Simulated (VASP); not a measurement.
# Native point defects of B2O, part 4 of 8

Which native defect is cheapest in B2O, and how does that change with the growth condition? The start is a cell from a database of measured crystal structures.

VASP 6.6.1, plane waves and PAW; the level of theory is named at each step.

So far. Step 4 (Reference B): The run ended after 5 ionic steps, 0.010 eV below its first step, once forces and stress met EDIFFG = -0.02. Step 4 (Reference B): Energy at zero smearing: -84.45414 eV.

### Step 5. Relaxing the atoms

This step: PBEsol, spin-polarised, with small moments to start from; plane waves and PAW (O) (VASP 6.6.1).

System of this step: O2. The cell holds 2 atoms: 2 O. Cell: a = 11.000 Å, b = 11.500 Å, c = 14.000 Å, α = 90.0°, β = 90.0°, γ = 90.0°. Vacuum lies along a, b and c.

The reference for O is the O2 molecule, relaxed in a box at the cutoff of the large cell.

INCAR reads:

```
SYSTEM = O
PREC = Normal
ENCUT = 400
EDIFF = 1E-05
NELM = 120
ISMEAR = 0
SIGMA = 0.01
LREAL = Auto
ALGO = Fast
GGA = PS
NBANDS = 15
ISPIN = 2
MAGMOM = 1 1
LORBIT = 11
LWAVE = .FALSE.
LCHARG = .FALSE.
NCORE = 8
IBRION = 2
NSW = 20
ISIF = 2
EDIFFG = -0.03
POTIM = 0.4
MAXMIX = 40
ISYM = 0
```

POSCAR reads:

```
O
1.0
   11.0000000000      0.0000000000      0.0000000000
    0.0000000000     11.5000000000      0.0000000000
    0.0000000000      0.0000000000     14.0000000000
O
2
Direct
    0.5000000000      0.5000000000      0.4567857100
    0.5000000000      0.5000000000      0.5432142900
```

KPOINTS reads:

```
Automatic mesh
0
Gamma
1 1 1
0 0 0
```

Potentials, in the order of the species: O (PBE family, release 64).

Run with:

```console
$ mpirun -np 8 vasp_gam
```

Log:

```text
[banner, memory and clock lines left out]
running    8 mpi-ranks, on    1 nodes
 distrk:  each k-point on    8 cores,    1 groups
 distr:  one band on    8 cores,    1 groups

 POSCAR found type information on POSCAR O
 POSCAR found :  1 types and       2 ions
 [... a notice as in an earlier step ...]

|                                                                             |
|               ----> ADVICE to this user running VASP <----                  |
|                                                                             |
|     You have a (more or less) 'small supercell' and for smaller cells       |
|     it is recommended to use the reciprocal-space projection scheme!        |
|     The real-space optimization is not efficient for small cells and it     |
|     is also less accurate ...                                               |
|     Therefore, set LREAL=.FALSE. in the INCAR file.                         |
|                                                                             |

 [... a notice as in an earlier step ...]

 LDA part: xc-table for (Slater+PW92), standard interpolation
 POSCAR, INCAR and KPOINTS ok, starting setup
 FFT: planning ... GRIDC
 FFT: planning ... GRID_SOFT
 FFT: planning ... GRID
 WAVECAR not read
 entering main loop
       N       E                     dE             d eps       ncg     rms          rms(c)
DAV:   1     0.135200423499E+03    0.13520E+03   -0.23873E+03    76   0.336E+02
DAV:   2     0.356628821778E+02   -0.99538E+02   -0.95670E+02   113   0.692E+01
DAV:   3    -0.789963185205E+01   -0.43563E+02   -0.42669E+02   112   0.720E+01
DAV:   4    -0.101600146056E+02   -0.22604E+01   -0.22564E+01    60   0.184E+01
DAV:   5    -0.102163770093E+02   -0.56362E-01   -0.56354E-01    96   0.258E+00    0.640E+00
RMM:   6    -0.985832157377E+01    0.35806E+00   -0.91792E-01    60   0.635E+00    0.309E+00
RMM:   7    -0.102204826924E+02   -0.36216E+00   -0.18781E-01    60   0.294E+00    0.156E+00
RMM:   8    -0.102247382056E+02   -0.42555E-02   -0.17609E-01    60   0.244E+00    0.390E-01
RMM:   9    -0.102373441979E+02   -0.12606E-01   -0.18042E-02    61   0.802E-01    0.235E-01
RMM:  10    -0.102390279709E+02   -0.16838E-02   -0.46345E-03    60   0.449E-01    0.940E-02
RMM:  11    -0.102392442936E+02   -0.21632E-03   -0.72362E-04    61   0.143E-01    0.324E-02
RMM:  12    -0.102393387860E+02   -0.94492E-04   -0.35432E-04    62   0.949E-02    0.219E-02
RMM:  13    -0.102394718852E+02   -0.13310E-03   -0.55899E-05    58   0.418E-02    0.626E-03
RMM:  14    -0.102395158116E+02   -0.43926E-04   -0.12495E-05    52   0.177E-02    0.378E-03
RMM:  15    -0.102396038099E+02   -0.87998E-04   -0.55518E-06    48   0.113E-02    0.252E-03
RMM:  16    -0.102396967683E+02   -0.92958E-04   -0.51367E-06    48   0.906E-03    0.212E-03
RMM:  17    -0.102397432825E+02   -0.46514E-04   -0.31440E-06    46   0.668E-03    0.153E-03
RMM:  18    -0.102397857433E+02   -0.42461E-04   -0.23708E-06    44   0.545E-03    0.103E-03
RMM:  19    -0.102398122647E+02   -0.26521E-04   -0.14633E-06    44   0.463E-03    0.583E-04
RMM:  20    -0.102398266232E+02   -0.14359E-04   -0.83433E-07    41   0.365E-03    0.537E-04
RMM:  21    -0.102398452508E+02   -0.18628E-04   -0.10323E-06    42   0.413E-03    0.391E-04
RMM:  22    -0.102398524147E+02   -0.71639E-05   -0.51680E-07    40   0.339E-03
   1 F= -.10239852E+02 E0= -.10239852E+02  d E =-.102399E+02  mag=     2.0000
 curvature:   0.00 expect dE= 0.000E+00 dE for cont linesearch  0.000E+00
 trial: gam= 0.00000 g(F)=  0.167E+00 g(S)=  0.000E+00 ort = 0.000E+00 (trialstep = 0.100E+01)
 search vector abs. value=  0.167E+00
 bond charge predicted
       N       E                     dE             d eps       ncg     rms          rms(c)
DAV:   1    -0.995699028586E+01    0.28285E+00   -0.39320E+01    88   0.407E+01    0.240E+00
RMM:   2    -0.991536232908E+01    0.41628E-01   -0.46766E-01    60   0.493E+00    0.854E-01
RMM:   3    -0.997259674941E+01   -0.57234E-01   -0.12569E-01    60   0.226E+00    0.537E-01
RMM:   4    -0.997419580915E+01   -0.15991E-02   -0.12205E-02    60   0.737E-01    0.193E-01
RMM:   5    -0.997704969915E+01   -0.28539E-02   -0.89343E-03    60   0.528E-01    0.101E-01
RMM:   6    -0.997846570165E+01   -0.14160E-02   -0.63657E-04    60   0.157E-01    0.510E-02
RMM:   7    -0.997935502051E+01   -0.88932E-03   -0.43998E-04    60   0.129E-01    0.123E-02
RMM:   8    -0.997952912255E+01   -0.17410E-03   -0.32776E-05    57   0.357E-02    0.735E-03
RMM:   9    -0.997961525812E+01   -0.86136E-04   -0.87258E-06    48   0.147E-02    0.417E-03
RMM:  10    -0.997967957948E+01   -0.64321E-04   -0.63744E-06    48   0.123E-02    0.180E-03
RMM:  11    -0.997970855819E+01   -0.28979E-04   -0.17211E-06    46   0.597E-03    0.119E-03
RMM:  12    -0.997972642894E+01   -0.17871E-04   -0.13433E-06    45   0.489E-03    0.620E-04
RMM:  13    -0.997973956908E+01   -0.13140E-04   -0.10918E-06    46   0.476E-03    0.976E-04
RMM:  14    -0.997974533725E+01   -0.57682E-05   -0.30509E-07    39   0.292E-03
   2 F= -.99797453E+01 E0= -.99797453E+01  d E =0.260107E+00  mag=     2.0000
[...]
3 F= -.10252931E+02 E0= -.10252931E+02  d E =-.130784E-01  mag=     2.0000
 curvature:  -0.11 expect dE=-0.196E-04 dE for cont linesearch -0.196E-04
 ZBRENT: interpolating
 opt :   0.1597  next Energy=   -10.252945 (dE=-0.131E-01)
 bond charge predicted
       N       E                     dE             d eps       ncg     rms          rms(c)
DAV:   1    -0.102529659083E+02   -0.40085E-04   -0.11075E-03    74   0.224E-01    0.127E-02
RMM:   2    -0.102529831364E+02   -0.17228E-04   -0.33773E-05    53   0.363E-02    0.470E-03
RMM:   3    -0.102529859603E+02   -0.28238E-05   -0.35123E-06    48   0.116E-02
   4 F= -.10252986E+02 E0= -.10252986E+02  d E =-.131335E-01  mag=     2.0000
 curvature:  -0.08 expect dE=-0.101E-05 dE for cont linesearch -0.101E-05
 trial: gam=-0.00864 g(F)=  0.127E-04 g(S)=  0.000E+00 ort = 0.146E-02 (trialstep = 0.832E+00)
 search vector abs. value=  0.107E-08
 reached required accuracy - stopping structural energy minimisation
```

Elapsed: 15 s, on 8 MPI ranks of Intel Xeon 6975P-C (Granite Rapids), shared host; peak memory 1.5 GiB; 1.9 min of CPU time.

Parts of OUTCAR (step 5):

```text
   k-points           NKPTS =      1   k-points in BZ     NKDIM =      1   number of bands    NBANDS=     15

   ENCUT  =  400.0 eV  29.40 Ry    5.42 a.u.  17.94 18.75 22.83*2*pi/ulx,y,z

   NELECT =      12.0000    total number of electrons

 E-fermi :  -6.7884

 spin component 1
 k-point     1 :       0.0000    0.0000    0.0000
  band No.  band energies     occupation
    ...
      3     -13.4558      1.00000
      4     -13.3150      1.00000
      5     -13.3134      1.00000
      6      -6.8513      1.00000
      7      -6.8495      1.00000
      8      -0.2400      0.00000
      9       0.4699      0.00000
     10       0.5645      0.00000
     11       0.8861      0.00000
     12       0.9751      0.00000
    ...

 spin component 2
 k-point     1 :       0.0000    0.0000    0.0000
  band No.  band energies     occupation
      1     -31.3501      1.00000
      2     -18.6815      1.00000
      3     -12.4011      1.00000
      4     -11.4960      1.00000
      5     -11.4951      1.00000
      6      -4.6183      0.00000
      7      -4.6173      0.00000
      8      -0.1526      0.00000
      9       0.5833      0.00000
     10       0.5991      0.00000
    ...

  Total       -1.5895029     -1.5512331     -1.1991483      0.0000063     -0.0000015     -0.0000051
  in kB       -1.4379817     -1.4033600     -1.0848381      0.0000057     -0.0000013     -0.0000047
  external PRESSURE =      -1.3087266 kB  Pullay stress =       0.0000000 kB

 POSITION                                       TOTAL-FORCE (eV/Angst)
 -----------------------------------------------------------------------------------
      5.50000      5.75000      6.38593         0.000006     -0.000001     -0.012825
      5.50000      5.75000      7.61407        -0.000006      0.000001      0.012825
 -----------------------------------------------------------------------------------
    total drift:                                0.000034     -0.000051     -0.000088

  FREE ENERGIE OF THE ION-ELECTRON SYSTEM (eV)
  ---------------------------------------------------
  free  energy   TOTEN  =       -10.2529859603 eV

  energy  without entropy=      -10.2529859603  energy(sigma->0) =      -10.25298596

 magnetization (x)
# of ion       s       p       d       tot
------------------------------------------
    1        0.009   0.804   0.000   0.813
    2        0.009   0.804   0.000   0.813
--------------------------------------------------
tot          0.018   1.608   0.000   1.626

[... 1 part as in an earlier step ...]

[... 7 further parts left out ...]
```

Step by step:

```csv
step,energy less that of the first step (eV),largest force (eV/Å)
1,0.0000,1.4710
2,0.2601,5.1245
3,-0.0131,0.0479
4,-0.0131,0.0128
```

The relaxed structure:

```
O
1.0
    11.00000    0.00000    0.00000
     0.00000   11.50000    0.00000
     0.00000    0.00000   14.00000
O
2
Direct
  0.50000 0.50000 0.45614
  0.50000 0.50000 0.54386
```

This step gave:

| Item | Value |
| --- | --- |
| electronic cycles | 47 |
| electrons | 12 |
| free energy (TOTEN) | -10.25 eV |
| moment of the cell, from the last line of the log | 2 μB |
| gap between the highest filled and lowest empty level | 2.231 eV |

Spin moment in the PAW sphere by atom:

```csv
atom,spin moment in the PAW sphere (μB)
O1,0.813
O2,0.813
```

The run ended after 4 ionic steps, 0.013 eV below its first step, once the forces on the free atoms met EDIFFG = -0.03.

Energy at zero smearing: -10.25299 eV.

### Step 6. The defect cell, 53 atoms, defect O vacancy

This step: PBEsol; plane waves and PAW (O, B) (VASP 6.6.1).

System of this step: B36O17. The cell holds 53 atoms: 17 O and 36 B. Cell: a = 7.673 Å, b = 7.673 Å, c = 8.700 Å, α = 90.0°, β = 90.0°, γ = 120.0°. It derives from B2O. Nearest the centre at fractional (0.111, 0.222, 0.662): B37 at 1.57 Å, B40 at 1.57 Å, B36 at 1.57 Å, O3 at 2.56 Å, O6 at 2.56 Å, O2 at 2.56 Å, O8 at 2.56 Å, O4 at 2.56 Å.

The host is treated as a metal, since its gap is under 0.3 eV or closed. The run keeps 6 symmetry operations, which cuts the number of k-points but bars distortions that break them. The atoms relax at the host's fixed cell.

INCAR reads:

```
SYSTEM = B36O17
PREC = Normal
ENCUT = 400
EDIFF = 1E-05
NELM = 120
ISMEAR = 1
SIGMA = 0.2
LREAL = Auto
ALGO = Fast
GGA = PS
NBANDS = 144
LORBIT = 11
LWAVE = .FALSE.
LCHARG = .TRUE.
KPAR = 4
NCORE = 2
IBRION = 2
NSW = 50
ISIF = 2
EDIFFG = -0.03
POTIM = 0.4
MAXMIX = 40
ISYM = 2
```

POSCAR reads:

```
B36O17
1.0
    7.6734071169      0.0000000000      0.0000000000
   -3.8367035583      6.6453654969      0.0000000000
    0.0000000000      0.0000000000      8.7004516307
O B
17 36
Direct
    0.1111111100      0.5555555600      0.6617918100
    0.1111111100      0.8888888900      0.6617918100
    0.4444444400      0.2222222200      0.6617918100
    0.4444444400      0.5555555600      0.6617918100
    0.4444444400      0.8888888900      0.6617918100
    0.7777777800      0.2222222200      0.6617918100
    0.7777777800      0.5555555600      0.6617918100
    0.7777777800      0.8888888900      0.6617918100
    0.2222222200      0.1111111100      0.3382081900
    0.2222222200      0.4444444400      0.3382081900
    0.2222222200      0.7777777800      0.3382081900
    0.5555555600      0.1111111100      0.3382081900
    0.5555555600      0.4444444400      0.3382081900
    0.5555555600      0.7777777800      0.3382081900
    0.8888888900      0.1111111100      0.3382081900
    0.8888888900      0.4444444400      0.3382081900
    0.8888888900      0.7777777800      0.3382081900
    0.1111111100      0.2222222200      0.9703632100
    0.1111111100      0.5555555600      0.9703632100
    0.1111111100      0.8888888900      0.9703632100
    0.4444444400      0.2222222200      0.9703632100
    0.4444444400      0.5555555600      0.9703632100
    0.4444444400      0.8888888900      0.9703632100
    0.7777777800      0.2222222200      0.9703632100
    0.7777777800      0.5555555600      0.9703632100
    0.7777777800      0.8888888900      0.9703632100
    0.2222222200      0.1111111100      0.0296367900
    0.2222222200      0.4444444400      0.0296367900
    0.2222222200      0.7777777800      0.0296367900
    0.5555555600      0.1111111100      0.0296367900
    0.5555555600      0.4444444400      0.0296367900
    0.5555555600      0.7777777800      0.0296367900
    0.8888888900      0.1111111100      0.0296367900
    0.8888888900      0.4444444400      0.0296367900
    0.8888888900      0.7777777800      0.0296367900
    0.0000000000      0.0000000000      0.5997703100
    0.0000000000      0.3333333300      0.5997703100
    0.0000000000      0.6666666700      0.5997703100
    0.3333333300      0.0000000000      0.5997703100
    0.3333333300      0.3333333300      0.5997703100
    0.3333333300      0.6666666700      0.5997703100
    0.6666666700      0.0000000000      0.5997703100
    0.6666666700      0.3333333300      0.5997703100
    0.6666666700      0.6666666700      0.5997703100
    0.0000000000      0.0000000000      0.4002296900
    0.0000000000      0.3333333300      0.4002296900
    0.0000000000      0.6666666700      0.4002296900
    0.3333333300      0.0000000000      0.4002296900
    0.3333333300      0.3333333300      0.4002296900
    0.3333333300      0.6666666700      0.4002296900
    0.6666666700      0.0000000000      0.4002296900
    0.6666666700      0.3333333300      0.4002296900
    0.6666666700      0.6666666700      0.4002296900
```

KPOINTS reads:

```
Automatic mesh
0
Gamma
4 4 3
0 0 0
```

PAW data sets: O and B (PBE family, release 64).

Run with:

```console
$ mpirun -np 8 vasp_std
```

Log:

```text
[banner, memory and clock lines left out]
running    8 mpi-ranks, on    1 nodes
[...]
[... a notice as in an earlier step ...]

 LDA part: xc-table for (Slater+PW92), standard interpolation
 POSCAR, INCAR and KPOINTS ok, starting setup
[...]
entering main loop
       N       E                     dE             d eps       ncg     rms          rms(c)
DAV:   1     0.759891058270E+03    0.75989E+03   -0.91831E+04  2592   0.112E+03
DAV:   2    -0.324601260619E+03   -0.10845E+04   -0.10208E+04  3200   0.265E+02
DAV:   3    -0.394638930914E+03   -0.70038E+02   -0.68520E+02  3024   0.662E+01
DAV:   4    -0.395848113260E+03   -0.12092E+01   -0.12025E+01  3064   0.882E+00
[...]
RMM:  14    -0.360946416750E+03    0.19946E-04   -0.19715E-04  2706   0.301E-02    0.263E-02
RMM:  15    -0.360946411025E+03    0.57246E-05   -0.11381E-04  2557   0.232E-02    0.833E-03
RMM:  16    -0.360946412917E+03   -0.18918E-05   -0.13719E-05  1652   0.800E-03
   1 F= -.36094641E+03 E0= -.36095198E+03  d E =-.360946E+03
[... from here on, the cycles between the ionic steps are left out ...]
   2 F= -.36101925E+03 E0= -.36102484E+03  d E =-.728410E-01
   5 F= -.36104193E+03 E0= -.36105119E+03  d E =-.163840E-01
   9 F= -.36107468E+03 E0= -.36108801E+03  d E =-.133708E-02
  13 F= -.36115421E+03 E0= -.36116047E+03  d E =-.808647E-01
  17 F= -.36261846E+03 E0= -.36262250E+03  d E =-.154512E+01
  21 F= -.36278869E+03 E0= -.36278655E+03  d E =-.171534E+01
  25 F= -.36282435E+03 E0= -.36282382E+03  d E =-.356680E-01
  29 F= -.36319130E+03 E0= -.36319207E+03  d E =-.366947E+00
  33 F= -.36658083E+03 E0= -.36659099E+03  d E =-.375647E+01
  37 F= -.37173315E+03 E0= -.37174731E+03  d E =-.587885E+00
  41 F= -.37411565E+03 E0= -.37413622E+03  d E =-.743632E+00
  45 F= -.37756004E+03 E0= -.37755907E+03  d E =-.674456E+00
  49 F= -.37860362E+03 E0= -.37860766E+03  d E =-.365574E+00
  50 F= -.37865534E+03 E0= -.37866090E+03  d E =-.417295E+00
[...]
```

Run time: 18 min. Hardware: 8 MPI ranks; peak memory 2.6 GiB.

From OUTCAR (step 6):

```text
 k-point     1 :       0.0000    0.0000    0.0000
  band No.  band energies     occupation
    ...
    102       3.9215      2.00000
    103       3.9215      2.00000
    104       4.5373      2.00268
    105       4.6829      2.03378
    106       4.6830      2.03378
    107       5.8333     -0.00000
    108       6.2809     -0.00000
    109       6.2809     -0.00000
    110       6.4814     -0.00000
    111       7.2211     -0.00000
    ...

  Total      -51.1486274    -51.1486274     -3.2241680     -0.0000000     -0.0000000     -0.0000000
  in kB     -184.7122322   -184.7122322    -11.6433871     -0.0000000     -0.0000000     -0.0000000
  external PRESSURE =    -127.0226172 kB  Pullay stress =       0.0000000 kB

 POSITION                                       TOTAL-FORCE (eV/Angst)
 -----------------------------------------------------------------------------------
     -1.30879      3.77291      5.84085         0.133156     -0.041522     -0.021159
     -2.50257      5.84059      5.84085         0.030619      0.136078     -0.021159
      2.64293      1.46212      5.84085        -0.102537     -0.094556     -0.021159
      1.30879      3.77291      5.84085        -0.133156     -0.041522     -0.021159
     -0.00000      5.90699      5.87427        -0.000000      0.000000     -0.294702
      5.03048      1.46212      5.84085         0.102537     -0.094556     -0.021159
      3.83670      3.69187      6.10184        -0.000000      0.000000     -0.733561
      2.50257      5.84059      5.84085        -0.030619      0.136078     -0.021159
      1.28675      0.73384      3.04658        -0.345805      0.199650      0.429203
      0.00000      2.96256      3.04658        -0.000000     -0.399301      0.429203
     -1.29423      5.15977      3.05093         0.159948      0.092346     -0.086287
      3.83670      0.75608      3.05093        -0.000000     -0.184692     -0.086287
      2.57004      2.96056      3.02157        -0.042614     -0.024603      0.016305
      1.29423      5.15977      3.05093        -0.159948      0.092346     -0.086287
[...]
-----------------------------------------------------------------------------------
    total drift:                               -0.000067     -0.000943     -0.020703

  FREE ENERGIE OF THE ION-ELECTRON SYSTEM (eV)
  ---------------------------------------------------
  free  energy   TOTEN  =      -378.6553368776 eV

  energy  without entropy=     -378.6720337060  energy(sigma->0) =     -378.66090249

[... 5 parts as in an earlier step ...]

[... 14 further parts left out ...]
[key lines of the parts left out:]
E-fermi :   5.0307
```

The steps of the relaxation (22 of 50):

```csv
step,energy less that of the first step (eV),largest force (eV/Å)
1,0.0000,0.5443
3,-0.0791,0.3513
6,-0.1065,0.3773
8,-0.1269,0.5647
10,-0.1324,0.5947
13,-0.2078,0.8537
15,-0.6564,2.2165
17,-1.6720,5.3989
20,-1.8354,4.7400
22,-1.8454,4.5609
24,-1.8673,4.7005
27,-1.9451,4.8805
29,-2.2449,4.7958
31,-3.3779,4.5199
34,-7.2608,8.6644
36,-10.1989,2.2959
38,-12.0025,1.6908
41,-13.1692,2.7209
43,-14.9150,3.6872
45,-16.6136,1.8234
48,-17.2916,1.4761
50,-17.7089,1.9814
```

The atoms that moved most (Å):

```csv
atom,dx,dy,dz,length
B18,0.000,0.000,-2.532,2.532
B25,0.000,0.000,-0.876,0.876
B27,-0.443,0.256,-0.663,0.837
B28,0.000,-0.511,-0.663,0.837
B33,0.443,0.256,-0.663,0.837
B26,0.362,0.159,0.387,0.553
B21,-0.319,0.234,0.387,0.553
B20,-0.362,0.159,0.387,0.553
```

The run used up its steps with a largest force of 1.98 eV/Å at its last finished step, so it is continued.

(Part 4 of 8 ends here.)

[Lines on the potential files, build, host, timing and source positions are cut from VASP's logs without a mark.]

[Logs are printed without paths, hosts, clocks, repeated set-up lines and the standing remarks that a program may print on its own settings, such as how far it seeks lower states.]

[Hosts, paths, dates, database ids (printed as entryN), source tags and the programs' standing remarks are cut or masked in the printed files.]

[In band tables of VASP the shares of atoms and orbitals are scaled to a sum of 1 inside the atoms' spheres.]

[Runs that stopped without an error message from VASP are left out.]
